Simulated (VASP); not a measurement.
# GaSb: structure and properties in VASP, part 2 of 4

Wanted: the relaxed cell of GaSb and its properties. The start is a computed cell from the Materials Project.

VASP 6.6.1; LDA; plane waves and PAW (Ga_d, Sb).

So far, gap on the k-mesh (eV): step 2 (relaxing cell and atoms (LDA)) 0.111; step 3 (second relaxation) 0.110. The relaxed cell has a = 6.051 Å (conventional setting).

## Step 4: Single point with fields (LDA)

A single point on the relaxed cell gives a clean self-consistent state, with density, ELF and potential written out.

File INCAR:

```
SYSTEM = GaSb
PREC = Accurate
ENCUT = 400
EDIFF = 1E-06
NELM = 100
ISMEAR = 0
SIGMA = 0.05
LREAL = .FALSE.
ALGO = Normal
GGA = CA
NBANDS = 15
LORBIT = 11
LWAVE = .FALSE.
LCHARG = .TRUE.
ISIF = 2
LELF = .TRUE.
LVHAR = .TRUE.
```

File POSCAR:

```
GaSb
1.0
    0.0000000000      3.0255603118      3.0255603118
    3.0255603118      0.0000000000      3.0255603118
    3.0255603118      3.0255603118      0.0000000000
Ga Sb
1 1
Direct
    0.0000000000      0.0000000000      0.0000000000
    0.7500000000      0.7500000000      0.7500000000
```

File KPOINTS:

```
Automatic mesh
0
Gamma
8 8 8
0 0 0
```

PAW data sets: Ga_d and Sb (LDA family, release 64).

Launch:

```sh
> mpirun -np 2 vasp_std
```

Output:

```text
[banner, memory and clock lines left out]
running    2 mpi-ranks, on    1 nodes
 distrk:  each k-point on    2 cores,    1 groups
 distr:  one band on    1 cores,    2 groups

 POSCAR found type information on POSCAR GaSb
 POSCAR found :  2 types and       2 ions
 LDA part: xc-table for (Slater(with rela. corr.)+CA(PZ))
 , standard interpolation
|                                                                             |
|           W    W    AA    RRRRR   N    N  II  N    N   GGGG   !!!           |
|           W    W   A  A   R    R  NN   N  II  NN   N  G    G  !!!           |
|           W    W  A    A  R    R  N N  N  II  N N  N  G       !!!           |
|           W WW W  AAAAAA  RRRRR   N  N N  II  N  N N  G  GGG   !            |
|           WW  WW  A    A  R   R   N   NN  II  N   NN  G    G                |
|           W    W  A    A  R    R  N    N  II  N    N   GGGG   !!!           |
|                                                                             |
|     The number of bands has been changed from the values supplied in        |
|     The orbitals not found in the WAVECAR file will be initialized with     |
|     random numbers, which is usually adequate. For correlated               |
|     calculations, however, you should redo the groundstate calculation.     |
|     I found NBANDS = 15. Now, NBANDS = 16.                                  |
|                                                                             |

 POSCAR, INCAR and KPOINTS ok, starting setup
 FFT: planning ... GRIDC
 FFT: planning ... GRID_SOFT
 FFT: planning ... GRID
 WAVECAR not read
 entering main loop
       N       E                     dE             d eps       ncg     rms          rms(c)
DAV:   1     0.747807881552E+02    0.74781E+02   -0.75434E+03   960   0.124E+03
DAV:   2    -0.303817480216E+01   -0.77819E+02   -0.75063E+02  1136   0.268E+02
DAV:   3    -0.869127911724E+01   -0.56531E+01   -0.56449E+01  1080   0.606E+01
DAV:   4    -0.879306155222E+01   -0.10178E+00   -0.10177E+00  1184   0.915E+00
DAV:   5    -0.879546770201E+01   -0.24061E-02   -0.24061E-02  1120   0.125E+00    0.344E+00
DAV:   6    -0.870321362182E+01    0.92254E-01   -0.72688E-02  1344   0.419E+00    0.200E+00
DAV:   7    -0.866602194394E+01    0.37192E-01   -0.52289E-02  1088   0.175E+00    0.298E-01
DAV:   8    -0.866576774769E+01    0.25420E-03   -0.48677E-03  1120   0.806E-01    0.106E-01
DAV:   9    -0.866584804071E+01   -0.80293E-04   -0.35452E-04  1144   0.165E-01    0.417E-02
DAV:  10    -0.866583969670E+01    0.83440E-05   -0.19102E-05  1224   0.394E-02    0.135E-02
DAV:  11    -0.866584183007E+01   -0.21334E-05   -0.43842E-06  1080   0.192E-02    0.581E-03
DAV:  12    -0.866584179589E+01    0.34185E-07   -0.22375E-07   752   0.360E-03
   1 F= -.86658418E+01 E0= -.86658144E+01  d E =-.548097E-04
```

It took 4.6 s on 2 MPI ranks of Intel Xeon 6975P-C (Granite Rapids), shared host; peak memory 0.25 GiB; 7.9 s of CPU time.

From OUTCAR (step 4):

```text
The static configuration has the point symmetry T_d .

 Found     29 irreducible k-points:

   k-points           NKPTS =     29   k-points in BZ     NKDIM =     29   number of bands    NBANDS=     16

   NELECT =      18.0000    total number of electrons

 E-fermi :   5.0911

 k-point     1 :       0.0000    0.0000    0.0000
  band No.  band energies     occupation
    ...
      5     -10.1338      2.00000
      6      -6.7244      2.00000
      7       5.0262      1.93362
      8       5.0262      1.93362
      9       5.0262      1.93362
     10       5.1365      0.19915
     11       7.7648      0.00000
     12       7.7648      0.00000
     13       7.7648      0.00000
     14      10.6651      0.00000
    ...

 k-point     5 :       0.5000    0.0000    0.0000
  band No.  band energies     occupation
    ...
      5     -10.1339      2.00000
      6      -5.0175      2.00000
      7      -1.5449      2.00000
      8       3.8179      2.00000
      9       3.8179      2.00000
     10       5.3925      0.00000
     11       8.7393      0.00000
     12       8.7393      0.00000
     13      11.3163      0.00000
     14      14.4183      0.00000
    ...

  Total       -0.0176841     -0.0176841     -0.0176841      0.0000000      0.0000000      0.0000000
  in kB       -0.5114999     -0.5114999     -0.5114999      0.0000000      0.0000000      0.0000000
  external PRESSURE =      -0.5114999 kB  Pullay stress =       0.0000000 kB

 POSITION                                       TOTAL-FORCE (eV/Angst)
 -----------------------------------------------------------------------------------
      0.00000      0.00000      0.00000         0.000000      0.000000     -0.000000
      4.53834      4.53834      4.53834        -0.000000     -0.000000      0.000000
 -----------------------------------------------------------------------------------
    total drift:                               -0.000001     -0.000001     -0.000001

  FREE ENERGIE OF THE ION-ELECTRON SYSTEM (eV)
  ---------------------------------------------------
  free  energy   TOTEN  =        -8.6658417959 eV

  energy  without entropy=       -8.6657869862  energy(sigma->0) =       -8.66581439

[... 13 parts as in an earlier step ...]
```

This step gave:

```
SCF cycles : 12
bands      : 16
pressure   : -0.05115 GPa
```

Valence electrons inside each PAW sphere by angular momentum. Sphere charges, by row:

```
atom  s (e)  p (e)  d (e)  tot (e)
 Ga1  0.918    0.8  9.966    11.69
 Sb2  1.135  1.366  0.031    2.531
```

Electrostatic potential energy in the ac plane of a cell with a along [110], b along [-110] and c along [001] of the cube at fractional y = 0.000, with atoms of Ga and Sb within 0.2 Å of it. With pseudopotentials it is smooth inside the atoms' cores, unlike the true potential.

Ten even steps from '_' (-82 eV) to '@' (4 eV), each cell a mean:
```
--==##@@@@@@@@@@@@%%**==--==##@@@@@@@@@@@@%%**==
++##%%@@@@@@@@@@@@@@##**++##%%@@@@@@@@@@@@@@##**
%%@@@@@@@@@@@@@@@@@@@@%%%%@@@@@@@@@@@@@@@@@@@@%%
@@@@@@@@@@@@@@@@@@@@@@@@@@@@@@@@@@@@@@@@@@@@@@@@
@@@@@@@@@@@@@@@@@@@@@@@@@@@@@@@@@@@@@@@@@@@@@@@@
@@@@@@@@@@@@@@@@@@@@@@@@@@@@@@@@@@@@@@@@@@@@@@@@
@@@@@@@@@@@@@@@@@@@@@@@@@@@@@@@@@@@@@@@@@@@@@@@@
@@@@@@@@@@@@@@@@@@@@@@@@@@@@@@@@@@@@@@@@@@@@@@@@
@@@@@@@@@@@@@@@@@@@@@@@@@@@@@@@@@@@@@@@@@@@@@@@@
@@@@@@@@##++++##%%@@@@@@@@@@@@@@##++++##%%@@@@@@
@@@@@@%%==..__::**@@@@@@@@@@@@%%==..__::**@@@@@@
@@@@@@##..______==%%@@@@@@@@@@##..______==%%@@@@
@@@@@@##::______++%%@@@@@@@@@@##::______++%%@@@@
##%%@@%%**::::==##@@%%####%%@@%%**::::==##@@%%##
==++%%@@%%####%%@@%%**++==++%%@@%%####%%@@%%**++
--==##@@@@@@@@@@@@%%++----==##@@@@@@@@@@@@%%++--
```
Columns run along a (8.6 Å; values clipped at the 3rd and 97th percentile), rows up along c (6.1 Å), edges of the conventional cell, whose origin can differ from the input's. Atoms in or near the plane, at fractional coordinates: Ga at (0.50, 0.00), Ga at (0.00, 0.00), Sb at (0.75, 0.25), Sb at (0.25, 0.25).

ELF in the ac plane of a cell with a along [110], b along [-110] and c along [001] of the cube at fractional y = 0.000, with atoms of Ga and Sb within 0.2 Å of it. It is the smooth field of the valence electrons, not physical close to the nuclei.

Ten even steps from '0' (0.01) to '9' (0.85), each cell a mean:
```
013333334320013333334320
233211012332233211012332
333200001233333200001233
332100000123332100000123
110000000011110000000011
000000000000000000000000
000001110000000001110000
000134442100000134442100
002478875310002478875310
014789998620014789998620
136898889741136898889741
248986689863248986689863
358997689974358997689974
347998899853347998899853
135899899642135899899642
113577776420113577776420
```
Columns run along a (8.6 Å), rows up along c (6.1 Å), edges of the conventional cell, whose origin can differ from the input's. Atoms in or near the plane, at fractional coordinates: Ga at (0.50, 0.00), Ga at (0.00, 0.00), Sb at (0.75, 0.25), Sb at (0.25, 0.25).

Valence density in the ac plane of a cell with a along [110], b along [-110] and c along [001] of the cube at fractional y = 0.000, with atoms of Ga and Sb within 0.2 Å of it. It is the smooth field of the valence electrons, not physical close to the nuclei.

Ten steps, logarithmic in the rise over the least value, from '_' (0 e/Å³) to '@' (14 e/Å³), each cell a mean:
```
@@%%==--::::::::::--**@@@@%%==--::::::::::--**@@
**++--::::::::::::--==****++--::::::::::::--==**
----::::::::::::::::--------::::::::::::::::----
::::::::::::::::::::::::::::::::::::::::::::::::
::::::::::::::::::::::::::::::::::::::::::::::::
::::::::::::::::::::::::::::::::::::::::::::::::
::::::::::::::::::::::::::::::::::::::::::::::::
::::::::::::::::::::::::::::::::::::::::::::::::
::::::::--------::::::::::::::::--------::::::::
::::::------------::::::::::::------------::::::
::::::------::------::::::::::------::------::::
::::------..__::------::::::------..__::------::
----------::..--------------------::..----------
====------------------======------------------==
%%**==--------------++##%%**==--------------++##
@@%%++------------==##@@@@%%++------------==##@@
```
Columns run along a (8.6 Å), rows up along c (6.1 Å), edges of the conventional cell, whose origin can differ from the input's. Atoms in or near the plane, at fractional coordinates: Ga at (0.50, 0.00), Ga at (0.00, 0.00), Sb at (0.75, 0.25), Sb at (0.25, 0.25).

In this run the pressure is -0.05 GPa, small enough to go on.

## Step 5: Bands along the symmetry lines (LDA)

Levels along the symmetry lines show where the bands peak and cross; KPOINTS_OPT computes them in the converged potential.

File INCAR:

```
SYSTEM = GaSb
PREC = Accurate
ENCUT = 400
EDIFF = 1E-06
NELM = 100
ISMEAR = 0
SIGMA = 0.05
LREAL = .FALSE.
ALGO = Normal
GGA = CA
NBANDS = 21
LORBIT = 11
LWAVE = .FALSE.
LCHARG = .FALSE.
KPAR = 2
```

POSCAR is that of step 4.

KPOINTS is that of step 4.

File KPOINTS_OPT:

```
Line mode
16
Line-mode
Reciprocal
  0.00000000   0.00000000   0.00000000 GAMMA
  0.50000000   0.00000000   0.50000000 X

  0.50000000   0.00000000   0.50000000 X
  0.50000000   0.25000000   0.75000000 W

  0.50000000   0.25000000   0.75000000 W
  0.37500000   0.37500000   0.75000000 K

  0.37500000   0.37500000   0.75000000 K
  0.00000000   0.00000000   0.00000000 GAMMA

  0.00000000   0.00000000   0.00000000 GAMMA
  0.50000000   0.50000000   0.50000000 L

  0.50000000   0.50000000   0.50000000 L
  0.62500000   0.25000000   0.62500000 U

  0.62500000   0.25000000   0.62500000 U
  0.50000000   0.25000000   0.75000000 W

  0.50000000   0.25000000   0.75000000 W
  0.50000000   0.50000000   0.50000000 L

  0.50000000   0.50000000   0.50000000 L
  0.37500000   0.37500000   0.75000000 K

  0.62500000   0.25000000   0.62500000 U
  0.50000000   0.00000000   0.50000000 X
```

Launch:

```sh
> mpirun -np 2 vasp_std
```

Output:

```text
[... set-up lines as in an earlier step ...]
 entering main loop
       N       E                     dE             d eps       ncg     rms          rms(c)
DAV:   1     0.944531317022E+02    0.94453E+02   -0.70215E+03  1282   0.931E+02
DAV:   2     0.109571782589E+01   -0.93357E+02   -0.88314E+02  1294   0.260E+02
DAV:   3    -0.859201969696E+01   -0.96877E+01   -0.96269E+01  1475   0.611E+01
DAV:   4    -0.879151178668E+01   -0.19949E+00   -0.19941E+00  1434   0.962E+00
DAV:   5    -0.879541929995E+01   -0.39075E-02   -0.39074E-02  1492   0.128E+00    0.345E+00
DAV:   6    -0.870324266743E+01    0.92177E-01   -0.56512E-02  1740   0.319E+00    0.197E+00
DAV:   7    -0.866601751451E+01    0.37225E-01   -0.40241E-02  1454   0.132E+00    0.312E-01
DAV:   8    -0.866576917478E+01    0.24834E-03   -0.47564E-03  1388   0.597E-01    0.120E-01
DAV:   9    -0.866585214866E+01   -0.82974E-04   -0.36366E-04  1546   0.138E-01    0.483E-02
DAV:  10    -0.866583981049E+01    0.12338E-04   -0.22297E-05  1480   0.427E-02    0.128E-02
DAV:  11    -0.866584186441E+01   -0.20539E-05   -0.34844E-06  1436   0.117E-02    0.762E-03
DAV:  12    -0.866584179845E+01    0.65954E-07   -0.20497E-07   924   0.357E-03
   1 F= -.86658418E+01 E0= -.86658144E+01  d E =-.548092E-04
 Start KPOINTS_OPT (optional k-point list driver)
k-point batch [1-29\160]
       N       E                     dE             ncg
DAV:   1     0.723604291444E+02   -0.11412E+05     1282
DAV:   2    -0.263867549872E+04   -0.27110E+04     1299
DAV:   3    -0.291774853172E+04   -0.27907E+03     1495
DAV:   4    -0.292353593798E+04   -0.57874E+01     1496
DAV:   5    -0.292363887716E+04   -0.10294E+00     1489
DAV:   6    -0.292364320040E+04   -0.43232E-02     1772
DAV:   7    -0.292364326046E+04   -0.60058E-04     1538
DAV:   8    -0.292364326190E+04   -0.14340E-05     1263
DAV:   9    -0.292364326197E+04   -0.74658E-07      975
[...]
k-point batch [146-160\160]
       N       E                     dE             ncg
DAV:   1     0.708140708731E+04   -0.80412E+04      655
DAV:   2     0.562046028793E+04   -0.14609E+04      683
DAV:   3     0.546444413693E+04   -0.15602E+03      826
DAV:   4     0.546124758718E+04   -0.31965E+01      790
DAV:   5     0.546119431435E+04   -0.53273E-01      791
DAV:   6     0.546119166669E+04   -0.26477E-02      908
DAV:   7     0.546119164377E+04   -0.22927E-04      810
DAV:   8     0.546119164251E+04   -0.12616E-05      663
DAV:   9     0.546119164248E+04   -0.24233E-07      516
```

It took 19 s on 2 MPI ranks; peak memory 0.3 GiB.

Parts of OUTCAR (step 5):

```text
   k-points           NKPTS =     29   k-points in BZ     NKDIM =     29   number of bands    NBANDS=     21

   NELECT =      18.0000    total number of electrons

 E-fermi :   5.0911

 k-point     1 :       0.0000    0.0000    0.0000
  band No.  band energies     occupation
    ...
      5     -10.1338      2.00000
      6      -6.7245      2.00000
      7       5.0262      1.93362
      8       5.0262      1.93362
      9       5.0262      1.93362
     10       5.1365      0.19914
     11       7.7648      0.00000
     12       7.7648      0.00000
     13       7.7648      0.00000
     14      10.6651      0.00000
    ...

  Total       -0.0201870     -0.0201870     -0.0201870      0.0000000      0.0000000      0.0000000
  in kB       -0.5838947     -0.5838947     -0.5838947      0.0000000      0.0000000      0.0000000
  external PRESSURE =      -0.5838947 kB  Pullay stress =       0.0000000 kB

 POSITION                                       TOTAL-FORCE (eV/Angst)
 -----------------------------------------------------------------------------------
      0.00000      0.00000      0.00000        -0.000000     -0.000000     -0.000000
      4.53834      4.53834      4.53834         0.000000      0.000000      0.000000
 -----------------------------------------------------------------------------------
    total drift:                               -0.000001     -0.000001     -0.000001

  FREE ENERGIE OF THE ION-ELECTRON SYSTEM (eV)
  ---------------------------------------------------
  free  energy   TOTEN  =        -8.6658417985 eV

  energy  without entropy=       -8.6657869893  energy(sigma->0) =       -8.66581439

[... 10 parts as in an earlier step ...]

[... 6 further parts left out ...]
```

Spin-orbit coupling is off here; with elements this heavy it splits and shifts levels by tenths of an eV or more.

This step gave:

```yaml
bands: 21
pressure: -0.05839 GPa
least_gap_on_mesh_and_path: 0.1103 eV
least_direct_gap_on_mesh_and_path: 0.1103 eV
```

Electronic bands along the path, in eV, zero at the valence-band top; v1 is the highest filled band, c1 the lowest empty one:

```
          point     v3     v2     v1    c1    c2    c3    c4
              Γ   0.00   0.00   0.00  0.11  2.74  2.74  2.74
0.47 of the way  -3.86  -1.63  -1.63  1.24  2.77  5.29  5.29
              X  -7.01  -2.69  -2.69  0.79  1.10  8.79  8.79
0.53 of the way  -6.93  -3.19  -3.06  1.98  2.22  6.79  6.89
              W  -6.86  -3.52  -3.30  3.73  4.26  4.41  4.67
0.47 of the way  -6.83  -3.69  -2.84  2.34  3.94  5.55  5.65
              K  -6.81  -3.80  -2.29  1.30  3.85  6.64  6.86
0.47 of the way  -4.80  -2.71  -0.84  1.99  3.93  4.08  4.79
              Γ   0.00   0.00   0.00  0.11  2.74  2.74  2.74
0.53 of the way  -4.39  -0.80  -0.80  0.74  3.66  3.66  5.49
              L  -6.57  -1.21  -1.21  0.37  3.71  3.71  6.29
0.47 of the way  -6.52  -2.92  -1.64  1.67  3.76  4.71  6.58
              U  -6.81  -3.80  -2.29  1.30  3.85  6.64  6.86
0.53 of the way  -6.83  -3.69  -2.84  2.34  3.94  5.55  5.65
              W  -6.86  -3.52  -3.30  3.73  4.26  4.41  4.67
0.53 of the way  -6.52  -3.13  -1.90  2.19  3.34  5.24  6.56
              L  -6.57  -1.21  -1.21  0.37  3.71  3.71  6.29
0.53 of the way  -6.52  -3.16  -1.73  1.69  4.00  4.97  6.30
              K  -6.81  -3.80  -2.29  1.30  3.85  6.64  6.86
      jump to U  -6.81  -3.80  -2.29  1.30  3.85  6.64  6.86
0.53 of the way  -6.97  -3.14  -2.60  1.01  1.80  7.98  8.17
              X  -7.01  -2.69  -2.69  0.79  1.10  8.79  8.79
```

Of the projections kept (Ga, Sb), the largest for each band there; the rest of the weight can lie on other orbitals:

```
point       v3       v2       v1       c1       c2       c3       c4
    Γ  Sb 0.70  Sb 0.70  Sb 0.70  Ga 0.59  Ga 0.72  Ga 0.72  Ga 0.72
    X  Ga 0.78  Sb 0.59  Sb 0.59  Ga 0.58  Ga 0.59  Ga 0.55  Ga 0.55
    W  Ga 0.80  Sb 0.63  Sb 0.55  Sb 0.58  Sb 0.77  Ga 0.70  Ga 0.73
    K  Ga 0.76  Sb 0.59  Sb 0.59  Ga 0.58  Sb 0.52  Ga 0.56  Ga 0.54
    Γ  Sb 0.70  Sb 0.70  Sb 0.70  Ga 0.59  Ga 0.72  Ga 0.72  Ga 0.72
    L  Ga 0.62  Sb 0.62  Sb 0.62  Ga 0.60  Ga 0.60  Ga 0.60  Ga 0.59
```

The electronic bands as a text plot (rows in eV, shown from -7.0 to 6.1 only):

```
    5.8 |+   +      +  +  +      +++         ++ +   +       +
    5.3 |            + +  +++         +      +   + +++
    4.7 |   +         +  + +++++            ++    ++  +    ++
    4.2 |             ++     +       +     +  +  ++    +  ++ +
    3.7 | ++         ++ +     + +   +++++++++  ++ +++  ++++
    3.1 |                      +++ ++            + ++++       +
    2.6 |++++++     +  +         ++
    2.0 |      +   +       ++++                 +    +         +
    1.5 | +++   + ++    +++    ++           ++++      +   ++++
    0.9 |    ++++++                ++++    +           + +    +++
    0.4 |+                       ++    ++++             +
   -0.2 |*                     ******
   -0.7 |***                 ** **   ***
   -1.3 |   *              **  *   *    ****           ****
   -1.8 | *  **           *   * *          ***       *** * **
   -2.4 |  *   **       **          *         **    * *   *  ***
   -2.9 |        ****  *     * *            *   ** * *     *   **
   -3.5 |   *       ****   **        *       *   ****       * *
   -4.0 |               ***   *               ***            *
   -4.5 |    *               *        *
   -5.1 |     *                        *
   -5.6 |      *            *
   -6.2 |                  *            *
   -6.7 |       ***********              ************************
         Γ       X    W  K        Γ      L     U  W     L   K|U X
```

The path finds the gap of the mesh within 0.02 eV, so the mesh comes close to both band edges.

(Continued in part 3 of 4.)

[Lines on the potential files, build, host, timing and source positions are cut from VASP's logs without a mark.]

[Logs are printed without paths, hosts, clocks, repeated set-up lines and the standing remarks that a program may print on its own settings, such as how far it seeks lower states.]

[Hosts, paths, dates, database ids (printed as entryN), source tags and the programs' standing remarks are cut or masked in the printed files.]

[A measured line is paired with the nearest computed mode of its activity, which favours agreement.]

[In band tables of VASP the shares of atoms and orbitals are scaled to a sum of 1 inside the atoms' spheres.]
